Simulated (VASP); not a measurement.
# Gap, carriers and strain in Be2C, part 5 of 7

Aim: the gap of Be2C, the masses at its band edges and their response to strain. The start is a cell from a database of measured crystal structures.

VASP 6.6.1, plane waves and PAW; the level of theory is named at each step.

So far, least gap on mesh and path (eV): 1.18 in steps 3, 6 and 8.

The database entry behind the starting cell differs from later determinations by our own check (0.1 to 0.3 % short, probably kX units), so it need not match the best structure at ambient conditions.

## (10) Bands of the strained cell, strain hydrostatic 0.5 %

Level of this step: LDA; plane waves and PAW (Be, C) (VASP).

Contents of INCAR:

```
SYSTEM = Be2C
PREC = Accurate
ENCUT = 520
EDIFF = 1E-06
NELM = 100
ISMEAR = 0
SIGMA = 0.02
LREAL = .FALSE.
ALGO = Normal
GGA = CA
NBANDS = 17
LORBIT = 11
LWAVE = .FALSE.
LCHARG = .FALSE.
KPAR = 4
ISIF = 2
```

Contents of POSCAR:

```
Be2C
1.0
    0.0000000000      2.1758250000      2.1758250000
    2.1758250000      0.0000000000      2.1758250000
    2.1758250000      2.1758250000      0.0000000000
Be C
2 1
Direct
    0.2500000000      0.2500000000      0.2500000000
    0.7500000000      0.7500000000      0.7500000000
    0.0000000000      0.0000000000      0.0000000000
```

Contents of KPOINTS:

```
Automatic mesh
0
Gamma
12 12 12
0 0 0
```

Contents of KPOINTS_OPT:

```
Line mode
16
Line-mode
Reciprocal
  0.00000000   0.00000000   0.00000000 GAMMA
  0.50000000   0.00000000   0.50000000 X

  0.50000000   0.00000000   0.50000000 X
  0.50000000   0.25000000   0.75000000 W

  0.50000000   0.25000000   0.75000000 W
  0.37500000   0.37500000   0.75000000 K

  0.37500000   0.37500000   0.75000000 K
  0.00000000   0.00000000   0.00000000 GAMMA

  0.00000000   0.00000000   0.00000000 GAMMA
  0.50000000   0.50000000   0.50000000 L

  0.50000000   0.50000000   0.50000000 L
  0.62500000   0.25000000   0.62500000 U

  0.62500000   0.25000000   0.62500000 U
  0.50000000   0.25000000   0.75000000 W

  0.50000000   0.25000000   0.75000000 W
  0.50000000   0.50000000   0.50000000 L

  0.50000000   0.50000000   0.50000000 L
  0.37500000   0.37500000   0.75000000 K

  0.62500000   0.25000000   0.62500000 U
  0.50000000   0.00000000   0.50000000 X
```

PAW data sets: Be and C (LDA family, release 64).

Command:

```
> mpirun -np 4 vasp_std
```

What it wrote:

```text
[... set-up lines as in an earlier step ...]
 entering main loop
       N       E                     dE             d eps       ncg     rms          rms(c)
DAV:   1    -0.129238188272E+00   -0.12924E+00   -0.35945E+03  2448   0.426E+02
DAV:   2    -0.201178179629E+02   -0.19989E+02   -0.19198E+02  3321   0.914E+01
DAV:   3    -0.205592282449E+02   -0.44141E+00   -0.43984E+00  2794   0.984E+00
DAV:   4    -0.205599080419E+02   -0.67980E-03   -0.67975E-03  3113   0.466E-01
[...]
DAV:   9    -0.193923475272E+02    0.51346E-03   -0.79940E-04  2913   0.127E-01    0.127E-01
DAV:  10    -0.193923327573E+02    0.14770E-04   -0.10892E-04  2838   0.485E-02    0.516E-03
DAV:  11    -0.193923323698E+02    0.38757E-06   -0.15847E-06  2537   0.649E-03
   1 F= -.19392332E+02 E0= -.19392332E+02  d E =-.124535E-45
 Start KPOINTS_OPT (optional k-point list driver)
k-point batch [1-72\160]
       N       E                     dE             ncg
DAV:   1     0.219296205902E+04   -0.17008E+05     2449
DAV:   2     0.795796135307E+03   -0.13972E+04     3222
DAV:   3     0.763608462144E+03   -0.32188E+02     2832
DAV:   4     0.763567478204E+03   -0.40984E-01     3142
DAV:   5     0.763567423947E+03   -0.54257E-04     3063
DAV:   6     0.763567423830E+03   -0.11727E-06     2649
[...]
k-point batch [145-160\160]
       N       E                     dE             ncg
DAV:   1     0.204740101477E+05   -0.57795E+04      544
DAV:   2     0.201716589526E+05   -0.30235E+03      701
DAV:   3     0.201661172138E+05   -0.55417E+01      717
DAV:   4     0.201661104393E+05   -0.67745E-02      655
DAV:   5     0.201661104323E+05   -0.70121E-05      744
DAV:   6     0.201661104323E+05   -0.95606E-08      663
```

The job ended after 4.8 s (4 MPI ranks of Intel Xeon 6975P-C (Granite Rapids), shared host; peak memory 0.56 GiB; 17 s of CPU time).

From OUTCAR (step 10):

```text
  Total       -1.3901438     -1.3901438     -1.3901438     -0.0000000      0.0000000      0.0000000
  in kB     -108.1106347   -108.1106347   -108.1106347     -0.0000000      0.0000000      0.0000000
  external PRESSURE =    -108.1106347 kB  Pullay stress =       0.0000000 kB

 POSITION                                       TOTAL-FORCE (eV/Angst)
 -----------------------------------------------------------------------------------
      1.08791      1.08791      1.08791         0.000000     -0.000000     -0.000000
      3.26374      3.26374      3.26374        -0.000000      0.000000      0.000000
      0.00000      0.00000      0.00000         0.000000     -0.000000      0.000000
 -----------------------------------------------------------------------------------
    total drift:                               -0.000000      0.000000      0.000000

  FREE ENERGIE OF THE ION-ELECTRON SYSTEM (eV)
  ---------------------------------------------------
  free  energy   TOTEN  =       -19.3923323698 eV

  energy  without entropy=      -19.3923323698  energy(sigma->0) =      -19.39233237

[... 2 parts as in an earlier step ...]

[... 1 further part left out ...]
[key lines of the parts left out:]
E-fermi :   7.5745
```

Electronic bands along the path, in eV, zero at the valence-band top; v1 is the highest filled band, c1 the lowest empty one:

```
          point     v3     v2     v1    c1    c2     c3     c4
              Γ   0.00   0.00   0.00  4.00  4.00   4.00   6.70
0.47 of the way  -2.87  -2.87  -2.77  4.46  4.72   7.89   7.89
              X  -6.64  -4.68  -4.68  1.17  5.70  12.93  12.93
0.47 of the way  -6.44  -5.43  -5.01  2.72  6.59  11.17  13.10
              W  -6.19  -5.80  -5.80  5.63  8.00   9.38   9.38
0.47 of the way  -6.56  -6.07  -4.77  4.44  8.36   9.23  10.87
              K  -6.76  -6.17  -3.95  3.28  8.18  11.31  11.34
0.47 of the way  -5.31  -3.80  -1.27  5.67  6.38   7.73   8.38
              Γ   0.00   0.00   0.00  4.00  4.00   4.00   6.70
0.47 of the way  -4.37  -1.07  -1.07  5.30  5.30   5.99   8.28
              L  -8.59  -1.82  -1.82  4.89  4.89   6.96   9.62
0.53 of the way  -8.02  -4.01  -2.90  4.36  7.38   8.76  10.35
              U  -6.76  -6.17  -3.95  3.28  8.18  11.31  11.34
0.47 of the way  -6.61  -6.09  -4.60  4.20  8.32   9.46  11.07
              W  -6.19  -5.80  -5.80  5.63  8.00   9.38   9.38
0.47 of the way  -7.83  -4.25  -3.53  5.11  6.60   9.92  10.38
              L  -8.59  -1.82  -1.82  4.89  4.89   6.96   9.62
0.53 of the way  -8.02  -4.01  -2.90  4.36  7.38   8.76  10.35
              K  -6.76  -6.17  -3.95  3.28  8.18  11.31  11.34
      jump to U  -6.76  -6.17  -3.95  3.28  8.18  11.31  11.34
0.53 of the way  -6.54  -5.40  -4.52  1.92  6.19  12.50  12.52
              X  -6.64  -4.68  -4.68  1.17  5.70  12.93  12.93
```

Of the projections kept (Be, C), the largest for each band there; the rest of the weight can lie on other orbitals:

```
point       v3       v2       v1       c1       c2       c3       c4
    Γ   C 0.88   C 0.88   C 0.88  Be 1.00  Be 1.00  Be 1.00   C 0.75
    X  Be 0.63  Be 0.58  Be 0.58  Be 0.52  Be 1.00   C 0.59   C 0.59
    W  Be 0.68  Be 0.61  Be 0.61   C 0.95  Be 0.68  Be 0.94  Be 0.94
    K  Be 0.67  Be 0.62  Be 0.55  Be 0.59  Be 0.86  Be 0.50   C 0.56
    Γ   C 0.88   C 0.88   C 0.88  Be 1.00  Be 1.00  Be 1.00   C 0.75
    L  Be 0.70   C 0.63   C 0.63  Be 1.00  Be 1.00  Be 0.65   C 0.73
```

The electronic bands as a text plot (rows in eV, shown from -8.0 to 6.5 only):

```
    6.2 |         ++         + +      +              ++   +    +
    5.6 |  +   +++    +      +++     ++    +      +++  + +      +
    5.0 | + +++      +     ++  ++   ++ +++++     +   ++++++
    4.4 |++++          +  +     ++ +        ++             +
    3.7 |+   +      +   ++       ++           + +           +
    3.1 |     +                                +             +
    2.5 |          +                                          +
    1.9 |      +                                               +
    1.3 |       +++                                             +
    0.7 |
    0.1 |*                      ****
   -0.5 | *                   ** * **
   -1.1 | **                 *  *    **
   -1.7 |  *                    *      ****             *
   -2.3 |   *              **  *    *      *          ** **
   -2.9 |                     **            *         *   **
   -3.5 |    **          **          *      ***      *      *
   -4.1 |     **        *    **                *    **     * **
   -4.7 |       ****   *    *                *  *  **          **
   -5.3 |      *   **      * *        *          * *        *  *
   -5.9 |           *******                   *****          *
   -6.5 |       ***** ***   *          *       ***            ***
   -7.1 |                ***                  *    *         *
   -7.7 |                               *    *      *       *
         Γ       X    W  K        Γ      L     U  W     L   K|U X
```

On this path the gap is indirect, 1.17 eV, with the valence top at Γ and the conduction bottom at X. The least direct gap is 4.00 eV.

## (11) Strained cell, atoms relaxed, strain along x -0.5 %

Changes to INCAR since step 10:

```diff
@@ -10,3 +10,3 @@
 GGA = CA
-NBANDS = 17
+NBANDS = 10
 LORBIT = 11
@@ -15,2 +15,5 @@
 KPAR = 4
+IBRION = 2
+NSW = 30
 ISIF = 2
+EDIFFG = -0.003
```

Contents of POSCAR:

```
Be2C
1.0
    0.0000000000      2.1650000000      2.1650000000
    2.1541750000      0.0000000000      2.1650000000
    2.1541750000      2.1650000000      0.0000000000
Be C
2 1
Direct
    0.2500000000      0.2500000000      0.2500000000
    0.7500000000      0.7500000000      0.7500000000
    0.0000000000      0.0000000000      0.0000000000
```

KPOINTS is that of step 10.

Command:

```
> mpirun -np 4 vasp_std
```

What it wrote:

```text
[... set-up lines as in an earlier step ...]
 entering main loop
       N       E                     dE             d eps       ncg     rms          rms(c)
DAV:   1    -0.400115187249E+00   -0.40012E+00   -0.39249E+03  3260   0.724E+02
DAV:   2    -0.200026760603E+02   -0.19603E+02   -0.18647E+02  4450   0.108E+02
DAV:   3    -0.206043473878E+02   -0.60167E+00   -0.59978E+00  4234   0.164E+01
DAV:   4    -0.206064530696E+02   -0.21057E-02   -0.21051E-02  3968   0.982E-01
[...]
DAV:   9    -0.194144785345E+02    0.25437E-03   -0.62710E-04  3756   0.153E-01    0.105E-01
DAV:  10    -0.194144764589E+02    0.20756E-05   -0.85118E-05  4180   0.647E-02    0.640E-03
DAV:  11    -0.194144757183E+02    0.74067E-06   -0.40912E-06  3692   0.121E-02
   1 F= -.19414476E+02 E0= -.19414476E+02  d E =-.194145E+02
[...]
reached required accuracy - stopping structural energy minimisation
```

Elapsed: 3.2 s, on 4 MPI ranks; peak memory 0.53 GiB.

From OUTCAR (step 11):

```text
  Total       -0.6642486     -1.0152817     -1.0152817      0.0000000      0.0000000      0.0000000
  in kB      -52.7004695    -80.5508919    -80.5508919      0.0000000      0.0000000      0.0000000
  external PRESSURE =     -71.2674177 kB  Pullay stress =       0.0000000 kB

 POSITION                                       TOTAL-FORCE (eV/Angst)
 -----------------------------------------------------------------------------------
      1.07709      1.08250      1.08250        -0.000000      0.000000      0.000000
      3.23126      3.24750      3.24750         0.000000     -0.000000     -0.000000
      0.00000      0.00000      0.00000        -0.000000     -0.000000      0.000000
 -----------------------------------------------------------------------------------
    total drift:                               -0.000000      0.000000     -0.000000

  FREE ENERGIE OF THE ION-ELECTRON SYSTEM (eV)
  ---------------------------------------------------
  free  energy   TOTEN  =       -19.4144757183 eV

  energy  without entropy=      -19.4144757183  energy(sigma->0) =      -19.41447572

[... 1 part as in an earlier step ...]

[... 3 further parts left out ...]
[key lines of the parts left out:]
E-fermi :   7.6911
```

The run keeps the 16 symmetry operations of its start, so it cannot find a distortion of lower symmetry.

The forces vanish from the start, and no atom moves.

## (12) Bands of the strained cell, strain along x -0.5 %

Changes to INCAR since step 11:

```diff
@@ -10,3 +10,3 @@
 GGA = CA
-NBANDS = 10
+NBANDS = 17
 LORBIT = 11
@@ -15,5 +15,2 @@
 KPAR = 4
-IBRION = 2
-NSW = 30
 ISIF = 2
-EDIFFG = -0.003
```

POSCAR is that of step 11.

KPOINTS is that of step 11.

Contents of KPOINTS_OPT:

```
Line mode
16
Line-mode
Reciprocal
  0.00000000   0.00000000   0.00000000 GAMMA
  0.50000000   0.00000000   0.50000000 X

  0.50000000   0.00000000   0.50000000 X
  0.75251888   0.25251888   0.50000000 Y

  0.75251888   0.25251888   0.50000000 Y
  0.75251888   0.37625944   0.37625944 S

  0.75251888   0.37625944   0.37625944 S
  0.00000000   0.00000000   0.00000000 GAMMA

  0.00000000   0.00000000   0.00000000 GAMMA
  0.00000000  -0.50000000  -0.50000000 Z

  0.00000000  -0.50000000  -0.50000000 Z
  0.24748112  -0.37625944  -0.37625944 S1

  0.24748112  -0.37625944  -0.37625944 S1
  0.50000000   0.00000000   0.00000000 N

  0.50000000   0.00000000   0.00000000 N
  0.50000000  -0.25000000   0.25000000 P

  0.50000000  -0.25000000   0.25000000 P
  0.24748112  -0.50000000  -0.25251888 Y1

  0.24748112  -0.50000000  -0.25251888 Y1
  0.00000000  -0.50000000  -0.50000000 Z

  0.50000000   0.00000000   0.50000000 X
  0.50000000  -0.25000000   0.25000000 P
```

Command:

```
> mpirun -np 4 vasp_std
```

What it wrote:

```text
[... set-up lines as in an earlier step ...]
 entering main loop
       N       E                     dE             d eps       ncg     rms          rms(c)
DAV:   1     0.382008264128E+00    0.38201E+00   -0.37235E+03  5558   0.428E+02
DAV:   2    -0.201468182351E+02   -0.20529E+02   -0.19702E+02  7419   0.926E+01
DAV:   3    -0.206057250620E+02   -0.45891E+00   -0.45714E+00  6417   0.100E+01
DAV:   4    -0.206064568298E+02   -0.73177E-03   -0.73172E-03  7102   0.484E-01
[...]
DAV:   9    -0.194144893232E+02    0.48253E-03   -0.74916E-04  6639   0.125E-01    0.125E-01
DAV:  10    -0.194144760853E+02    0.13238E-04   -0.98800E-05  6395   0.467E-02    0.507E-03
DAV:  11    -0.194144757361E+02    0.34920E-06   -0.15366E-06  5747   0.633E-03
   1 F= -.19414476E+02 E0= -.19414476E+02  d E =-.101007E-59
 Start KPOINTS_OPT (optional k-point list driver)
k-point batch [1-163\176]
       N       E                     dE             ncg
DAV:   1     0.454636992393E+04   -0.46778E+05     5550
DAV:   2     0.139164036156E+04   -0.31547E+04     7296
DAV:   3     0.132565552755E+04   -0.65985E+02     6683
DAV:   4     0.132557373305E+04   -0.81794E-01     7269
DAV:   5     0.132557363815E+04   -0.94901E-04     7172
DAV:   6     0.132557363798E+04   -0.17238E-06     6427
k-point batch [164-176\176]
       N       E                     dE             ncg
DAV:   1     0.509881114604E+05   -0.46333E+04      442
DAV:   2     0.507438850562E+05   -0.24423E+03      548
DAV:   3     0.507397352157E+05   -0.41498E+01      577
DAV:   4     0.507397305187E+05   -0.46970E-02      580
DAV:   5     0.507397305144E+05   -0.43154E-05      657
DAV:   6     0.507397305144E+05   -0.50422E-08      548
```

The job ended after 6.8 s (4 MPI ranks; peak memory 0.7 GiB).

OUTCAR, selected parts (step 12):

```text
  Total       -0.6652929     -1.0163260     -1.0163260      0.0000000      0.0000000     -0.0000000
  in kB      -52.7833193    -80.6337494    -80.6337494      0.0000000      0.0000000     -0.0000000
  external PRESSURE =     -71.3502727 kB  Pullay stress =       0.0000000 kB

 POSITION                                       TOTAL-FORCE (eV/Angst)
 -----------------------------------------------------------------------------------
      1.07709      1.08250      1.08250         0.000000     -0.000000     -0.000000
      3.23126      3.24750      3.24750        -0.000000      0.000000      0.000000
      0.00000      0.00000      0.00000        -0.000000     -0.000000     -0.000000
 -----------------------------------------------------------------------------------
    total drift:                               -0.000000      0.000000      0.000000

  FREE ENERGIE OF THE ION-ELECTRON SYSTEM (eV)
  ---------------------------------------------------
  free  energy   TOTEN  =       -19.4144757361 eV

  energy  without entropy=      -19.4144757361  energy(sigma->0) =      -19.41447574

[... 1 part as in an earlier step ...]

[... 2 further parts left out ...]
[key lines of the parts left out:]
E-fermi :   7.8247
```

Electronic bands along the path, in eV, zero at the valence-band top; v1 is the highest filled band, c1 the lowest empty one:

```
          point     v3     v2     v1    c1    c2     c3     c4
              Γ  -0.04  -0.04   0.00  3.95  4.03   4.03   6.89
0.47 of the way  -2.96  -2.93  -2.83  4.48  4.80   7.91   8.05
              X  -6.76  -4.79  -4.76  1.17  5.84  13.02  13.19
0.47 of the way  -6.56  -5.56  -5.09  2.77  6.75  11.21  13.17
              Y  -6.34  -5.92  -5.88  5.63  8.08   9.37   9.59
0.47 of the way  -6.69  -6.14  -4.90  4.37  8.38   9.38  11.08
              S  -6.89  -6.24  -4.10  3.22  8.18  11.50  11.51
0.53 of the way  -4.73  -3.36  -1.00  5.83  5.89   7.62   7.89
              Γ  -0.04  -0.04   0.00  3.95  4.03   4.03   6.89
0.47 of the way  -2.97  -2.97  -2.78  4.49  4.72   7.98   7.98
              Z  -6.70  -4.82  -4.82  1.10  5.74  13.12  13.12
0.53 of the way  -6.57  -5.71  -4.61  2.03  6.39  12.57  12.59
             S1  -6.89  -6.24  -4.10  3.22  8.18  11.50  11.51
0.47 of the way  -8.16  -4.06  -3.02  4.34  7.43   8.96  10.43
              N  -8.74  -1.91  -1.85  4.87  4.93   7.15   9.72
0.47 of the way  -8.15  -3.96  -3.26  5.08  6.54   9.36  10.58
              P  -6.33  -5.92  -5.92  5.70  8.22   9.57   9.57
0.47 of the way  -6.90  -6.29  -4.04  3.36  8.37  11.30  11.64
             Y1  -6.34  -5.92  -5.88  5.63  8.08   9.37   9.59
0.53 of the way  -6.51  -5.57  -5.14  2.65  6.62  11.36  13.33
              Z  -6.70  -4.82  -4.82  1.10  5.74  13.12  13.12
      jump to X  -6.76  -4.79  -4.76  1.17  5.84  13.02  13.19
0.47 of the way  -6.56  -5.54  -5.12  2.77  6.74  11.41  13.30
              P  -6.33  -5.92  -5.92  5.70  8.22   9.57   9.57
```

Of the projections kept (Be, C), the largest for each band there; the rest of the weight can lie on other orbitals:

```
point       v3       v2       v1       c1       c2       c3       c4
    Γ   C 0.88   C 0.88   C 0.89  Be 1.00  Be 1.00  Be 1.00   C 0.75
    X  Be 0.63  Be 0.58  Be 0.58  Be 0.51  Be 1.00   C 0.59   C 0.58
    Y  Be 0.68  Be 0.61  Be 0.61   C 0.95  Be 0.68  Be 0.94  Be 0.94
    S  Be 0.67  Be 0.62  Be 0.55  Be 0.59  Be 0.87   C 0.56  Be 0.50
    Γ   C 0.88   C 0.88   C 0.89  Be 1.00  Be 1.00  Be 1.00   C 0.75
    Z  Be 0.62  Be 0.58  Be 0.58  Be 0.52  Be 1.00   C 0.59   C 0.59
```

The electronic bands as a text plot (rows in eV, shown from -8.0 to 6.5 only; labels by their first letter):

```
    6.2 |  +     +          +           +   +   +             +
    5.6 |     +++   +     +++    +   +++       +  ++     +  ++
    5.0 | + ++       +   +  ++    +++        +++++  +   +       +
    4.4 |++++      +         ++ +++        ++        +
    3.8 |+            +++      ++  +      +            +  +    +
    3.2 |    +                           +            +
    2.6 |         +                 +                      +
    2.0 |     +                         +                     +
    1.4 |      +++                   +++                    ++
    0.8 |
    0.2 |*                    **
   -0.4 |**                 *** *
   -1.0 | *                * **  *
   -1.6 |  *              *  *   *            *
   -2.2 |  *                *     *          * *
   -2.9 |   *            *                  *   *
   -3.5 |    *          *  **      *       **   **
   -4.1 |    **       **  *         *    **      *    *
   -4.7 |      ***         *        *****  *      *  * *    ***
   -5.3 |     *   ** *   *                        * *   * *** **
   -5.9 |          *** ** *          *  * *        **   ***    **
   -6.5 |      ********               ****         **************
   -7.1 |             ****                *       *   **
   -7.7 |                                        *
         Γ      X   Y  S       Γ       Z S    N    P     Y  Z|X P
```

On this path the gap is indirect, 1.10 eV, with the valence top at Γ and the conduction bottom at Z. The least direct gap is 3.95 eV.

(Continued in part 6 of 7.)

[Lines on the potential files, build, host, timing and source positions are cut from VASP's logs without a mark.]

[Logs are printed without paths, hosts, clocks, repeated set-up lines and the standing remarks that a program may print on its own settings, such as how far it seeks lower states.]

[Hosts, paths, dates, database ids (printed as entryN), source tags and the programs' standing remarks are cut or masked in the printed files.]

[In band tables of VASP the shares of atoms and orbitals are scaled to a sum of 1 inside the atoms' spheres.]
